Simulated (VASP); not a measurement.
# CrTe2: structure and properties in VASP

What structure does CrTe2 take at this level, and what are its properties? The steps: magnetic order: ferromagnetic, magnetic order: antiferromagnetic, q = (0, 0, 1/2), magnetic order: antiferromagnetic, q = (1/2, 1/2, 1/2), magnetic order: antiferromagnetic, q = (1/2, 1/2, 0), the orders side by side, relaxing cell and atoms (r2SCAN), density, ELF and potential (r2SCAN), bands along the symmetry lines (r2SCAN), density of states (r2SCAN), optical spectrum (r2SCAN) and field gradients at the nuclei (r2SCAN). The start is a computed cell from the Materials Project.

Main program and level: VASP 6.6.1; r2SCAN, spin-polarised from a ferromagnetic start (one magnetic atom a cell); plane waves and PAW (Cr_pv, Te), in the first sound run; inputs show where later runs differ.

### 1. Starting point

The structure is trigonal, space group P-3m1 (No. 164). Conventional cell: a = 3.863 Å, b = 3.863 Å, c = 6.200 Å, α = 90.00°, β = 90.00°, γ = 120.00°. Cr has 6 Te at 2.71 Å nearest. Te has 3 Cr at 2.71 Å nearest. Farther neighbours and most contacts between anions are not listed.

### 2. Magnetic order: ferromagnetic

The properties of a magnet depend on its order, so a few collinear patterns are compared first on the cell as listed, beginning with all moments parallel. r2SCAN adds the kinetic-energy density, costs more than a GGA and is run with LASPH.

INCAR

```
SYSTEM = CrTe2
PREC = Accurate
ENCUT = 400
EDIFF = 1E-06
NELM = 100
ISMEAR = 0
SIGMA = 0.05
LREAL = .FALSE.
ALGO = Normal
METAGGA = R2SCAN
LASPH = .TRUE.
NBANDS = 21
ISPIN = 2
MAGMOM = 3 0 0
LMAXMIX = 4
LORBIT = 11
LWAVE = .FALSE.
LCHARG = .FALSE.
KPAR = 8
ISIF = 2
```

POSCAR

```
CrTe2
1.0
    3.8632595901      0.0000000000      0.0000000000
   -1.9316297951      3.3456809465      0.0000000000
    0.0000000000      0.0000000000      6.1995532122
Cr Te
1 2
Direct
    0.0000000000      0.0000000000      0.5000000000
    0.3333333300      0.6666666700      0.2521245300
    0.6666666700      0.3333333300      0.7478754700
```

KPOINTS

```
Automatic mesh
0
Gamma
7 7 4
0 0 0
```

PAW data sets: Cr_pv and Te (PBE family, release 64).

The run is started by

```bash
mpirun -np 8 vasp_std
```

Log:

```text
[banner, memory and clock lines left out]
running    8 mpi-ranks, on    1 nodes
 distrk:  each k-point on    1 cores,    8 groups
 distr:  one band on    1 cores,    1 groups

 POSCAR found type information on POSCAR CrTe
 POSCAR found :  2 types and       3 ions
|                                                                             |
|           W    W    AA    RRRRR   N    N  II  N    N   GGGG   !!!           |
|           W    W   A  A   R    R  NN   N  II  NN   N  G    G  !!!           |
|           W    W  A    A  R    R  N N  N  II  N N  N  G       !!!           |
|           W WW W  AAAAAA  RRRRR   N  N N  II  N  N N  G  GGG   !            |
|           WW  WW  A    A  R   R   N   NN  II  N   NN  G    G                |
|           W    W  A    A  R    R  N    N  II  N    N   GGGG   !!!           |
|                                                                             |
|     For optimal performance we recommend to set                             |
|       NCORE = 2 up to number-of-cores-per-socket                            |
|     NCORE specifies how many cores store one orbital (NPAR=cpu/NCORE).      |
|     This setting can greatly improve the performance of VASP for DFT.       |
|     The default, NCORE=1 might be grossly inefficient on modern             |
|     multi-core architectures or massively parallel machines. Do your        |
|     Unfortunately you need to use the default for GW and RPA                |
|     calculations (for HF NCORE is supported but not extensively tested      |
|     yet).                                                                   |
|                                                                             |

|                                                                             |
|               ----> ADVICE to this user running VASP <----                  |
|                                                                             |
|     You enforced a specific xc type in the INCAR file but a different       |
|     [... a line on the potential file left out ...]
|     I HOPE YOU KNOW WHAT YOU ARE DOING!                                     |
|                                                                             |

 LDA part: xc-table for (None), standard interpolation
 POSCAR, INCAR and KPOINTS ok, starting setup
 FFT: planning ... GRIDC
 FFT: planning ... GRID_SOFT
 FFT: planning ... GRID
 WAVECAR not read
 entering main loop
       N       E                     dE             d eps       ncg     rms          rms(c)
DAV:   1     0.668797206025E+02    0.66880E+02   -0.11031E+04  2768   0.853E+02
DAV:   2    -0.654801165687E+02   -0.13236E+03   -0.12778E+03  2553   0.222E+02
DAV:   3    -0.719516077466E+02   -0.64715E+01   -0.63689E+01  2825   0.510E+01
DAV:   4    -0.720631516752E+02   -0.11154E+00   -0.11059E+00  3023   0.667E+00
DAV:   5    -0.720667029982E+02   -0.35513E-02   -0.35457E-02  3040   0.116E+00    0.149E+01
DAV:   6    -0.724607614939E+02   -0.39406E+00   -0.80721E+01  2742   0.536E+01    0.741E+02
DAV:   7    -0.731638727749E+02   -0.70311E+00   -0.19225E+00  2493   0.881E+00    0.682E+02
DAV:   8    -0.669501391787E+02    0.62137E+01   -0.46512E+01  2582   0.354E+01    0.891E+00
DAV:   9    -0.669537707105E+02   -0.36315E-02   -0.25018E+00  2709   0.108E+01    0.390E+00
DAV:  10    -0.669763010374E+02   -0.22530E-01   -0.21396E-01  2620   0.336E+00    0.228E+00
DAV:  11    -0.669841432930E+02   -0.78423E-02   -0.24600E-02  2718   0.889E-01    0.140E+00
DAV:  12    -0.669862824116E+02   -0.21391E-02   -0.43715E-03  2658   0.358E-01    0.110E+00
DAV:  13    -0.669866957811E+02   -0.41337E-03   -0.50491E-04  2877   0.157E-01    0.964E-01
DAV:  14    -0.669867525774E+02   -0.56796E-04   -0.14770E-04  2825   0.622E-02    0.928E-01
DAV:  15    -0.669867627337E+02   -0.10156E-04   -0.10319E-04  2755   0.518E-02    0.889E-01
DAV:  16    -0.669867598819E+02    0.28518E-05   -0.81130E-06  2722   0.196E-02    0.868E-01
DAV:  17    -0.669867575194E+02    0.23625E-05   -0.13542E-06  1790   0.815E-03    0.840E-01
DAV:  18    -0.669867559234E+02    0.15960E-05   -0.31182E-07  1276   0.443E-03    0.814E-01
DAV:  19    -0.669867558994E+02    0.24025E-07   -0.25839E-08  1201   0.128E-03
   1 F= -.66986756E+02 E0= -.66986307E+02  d E =-.897563E-03  mag=     2.6080
```

Elapsed: 91 s, on 8 MPI ranks of AMD EPYC 7R43, shared host; peak memory 1.8 GiB.

The logs omit lines about the potential files and the build; timing stands in the text.

From OUTCAR (step 2):

```text
ion  position               nearest neighbor table
   1  0.000  0.000  0.500-   2 2.71   3 2.71   3 2.71   2 2.71   3 2.71   2 2.71
   2  0.333  0.667  0.252-   1 2.71   1 2.71   1 2.71
   3  0.667  0.333  0.748-   1 2.71   1 2.71   1 2.71

  LATTYP: Found a hexagonal cell.
 ALAT       =     3.8632595901
 C/A-ratio  =     1.6047467346

 Subroutine GETGRP returns: Found 12 space group operations
 (whereof 12 operations were pure point group operations)

The static configuration has the point symmetry D_3d.

 Found     28 irreducible k-points:

   k-points           NKPTS =     28   k-points in BZ     NKDIM =     28   number of bands    NBANDS=     21

   dimension x,y,z NGX =    28 NGY =   28 NGZ =   40
   dimension x,y,z NGXF=    56 NGYF=   56 NGZF=   80

   ENCUT  =  400.0 eV  29.40 Ry    5.42 a.u.   6.30  6.30 10.11*2*pi/ulx,y,z

   NELECT =      24.0000    total number of electrons

 k-points in reciprocal lattice and weights: Automatic mesh
   0.00000000  0.00000000  0.00000000       0.005
   0.14285714 -0.00000000  0.00000000       0.031
   0.28571429  0.00000000  0.00000000       0.031
   0.42857143  0.00000000  0.00000000       0.031
   0.14285714  0.14285714  0.00000000       0.031
   0.28571429  0.14285714  0.00000000       0.061
   0.42857143  0.14285714  0.00000000       0.031
   0.28571429  0.28571429  0.00000000       0.031
   0.00000000  0.00000000  0.25000000       0.010
[...]
0.42857143  0.14285714  0.50000000       0.031
   0.28571429  0.28571429  0.50000000       0.031

 average (electrostatic) potential at core
       1 -74.8256       2 -92.9278       3 -92.9278

 E-fermi :   5.8915

 spin component 1
 k-point     1 :       0.0000    0.0000    0.0000
  band No.  band energies     occupation
    ...
      7       3.3562      1.00000
      8       3.3562      1.00000
      9       4.4644      1.00000
     10       4.4645      1.00000
     11       4.6566      1.00000
     12       7.0789      0.00000
     13       7.0789      0.00000
     14       7.4437      0.00000
     15       7.9746      0.00000
     16       8.5902      0.00000
    ...

 k-point     2 :       0.1429   -0.0000    0.0000
  band No.  band energies     occupation
    ...
      7       3.0709      1.00000
      8       3.4501      1.00000
      9       4.2285      1.00000
     10       4.3248      1.00000
     11       4.5720      1.00000
     12       5.9327      0.12151
     13       6.6423      0.00000
     14       6.9628      0.00000
     15       7.9789      0.00000
     16       8.2732      0.00000
    ...

 k-point     3 :       0.2857    0.0000    0.0000
  band No.  band energies     occupation
    ...
     10       4.1133      1.00000
     11       4.3529      1.00000
     12       5.0731      1.00000
     13       5.7699      0.99971
     14       5.8000      0.99518
     15       7.9675      0.00000
     16       8.1626      0.00000
     17       8.7345      0.00000
     18      11.3338      0.00000
     19      12.8948      0.00000
    ...

 k-point     4 :       0.4286    0.0000    0.0000
  band No.  band energies     occupation
    ...
     10       3.7889      1.00000
     11       4.3766      1.00000
     12       4.7725      1.00000
     13       5.0074      1.00000
     14       5.0809      1.00000
     15       7.6110      0.00000
     16       8.0021      0.00000
     17       8.7685      0.00000
     18      11.0670      0.00000
     19      12.1558      0.00000
    ...

 k-point     5 :       0.1429    0.1429    0.0000
  band No.  band energies     occupation
    ...
      9       3.5251      1.00000
     10       4.1019      1.00000
     11       4.4834      1.00000
     12       5.3032      1.00000
     13       5.3650      1.00000
     14       6.8403      0.00000
     15       7.8552      0.00000
     16       7.9781      0.00000
     17       8.5606      0.00000
     18      12.3427      0.00000
    ...

 k-point     6 :       0.2857    0.1429    0.0000
  band No.  band energies     occupation
    ...
      9       3.3693      1.00000
     10       3.8355      1.00000
     11       4.3842      1.00000
     12       4.6665      1.00000
     13       4.9222      1.00000
     14       5.9946      0.00177
     15       7.5108      0.00000
     16       7.9739      0.00000
     17       8.2176      0.00000
     18      11.3623      0.00000
    ...

  Total       -0.0564591     -0.0564591     -0.0853621      0.0000000      0.0000000      0.0000000
  in kB       -1.1288740     -1.1288740     -1.7067768      0.0000000      0.0000000      0.0000000
  external PRESSURE =      -1.3215083 kB  Pullay stress =       0.0000000 kB

  energy-cutoff  :      400.00
  volume of cell :       80.13
      direct lattice vectors                 reciprocal lattice vectors
     3.863259590  0.000000000  0.000000000     0.258848772  0.149446408  0.000000000
    -1.931629795  3.345680946  0.000000000     0.000000000  0.298892816  0.000000000
     0.000000000  0.000000000  6.199553212     0.000000000  0.000000000  0.161301946

 POSITION                                       TOTAL-FORCE (eV/Angst)
 -----------------------------------------------------------------------------------
      0.00000      0.00000      3.09978         0.000000      0.000000      0.000000
     -0.00000      2.23045      1.56306        -0.000000      0.000000     -0.022394
      1.93163      1.11523      4.63649         0.000000     -0.000000      0.022394
 -----------------------------------------------------------------------------------
    total drift:                                0.000000     -0.000000      0.000000

  FREE ENERGIE OF THE ION-ELECTRON SYSTEM (eV)
  ---------------------------------------------------
  free  energy   TOTEN  =       -66.9867558994 eV

  energy  without entropy=      -66.9858583365  energy(sigma->0) =      -66.98630712

 total charge
# of ion       s       p       d       tot
------------------------------------------
    1        0.413   6.232   4.108  10.752
    2        1.390   1.999   0.037   3.426
    3        1.390   1.999   0.037   3.426
--------------------------------------------------
tot          3.194  10.230   4.181  17.604

 magnetization (x)
# of ion       s       p       d       tot
------------------------------------------
    1        0.087   0.034   2.964   3.085
    2       -0.009  -0.225   0.007  -0.228
    3       -0.009  -0.225   0.007  -0.228
--------------------------------------------------
tot          0.069  -0.416   2.977   2.630

[... 6 further parts left out ...]
```

The k-mesh is coarse for a metal. The PAW data sets were made with PBE, which is usual practice but a small mismatch for other functionals.

Numbers from this step:

* SCF cycles: 19
* electrons: 24
* bands: 21
* irreducible k-points: 28
* symmetry operations: 12
* free energy (TOTEN): -66.9868 eV
* energy at zero smearing: -66.9863 eV
* Fermi energy: 5.891 eV
* pressure: -0.1322 GPa
* moment of the cell, from the last line of the log: 2.608 μB
* metallic: yes

Spin moment in the PAW sphere by atom:

```
atom  spin moment in the PAW sphere (μB)
 Cr1                                3.08
 Te2                               -0.23
 Te3                               -0.23
```

The run ends ferromagnetic with a largest moment of 3.08 μB, and the mesh shows no gap.

(Part 1 of 7 ends here.)

[Lines on the potential files, build, host, timing and source positions are cut from VASP's logs without a mark.]

[Logs are printed without paths, hosts, clocks, repeated set-up lines and the standing remarks that a program may print on its own settings, such as how far it seeks lower states.]

[Hosts, paths, dates, database ids (printed as entryN), source tags and the programs' standing remarks are cut or masked in the printed files.]

[A measured line is paired with the nearest computed mode of its activity, which favours agreement.]

[In band tables of VASP the shares of atoms and orbitals are scaled to a sum of 1 inside the atoms' spheres.]
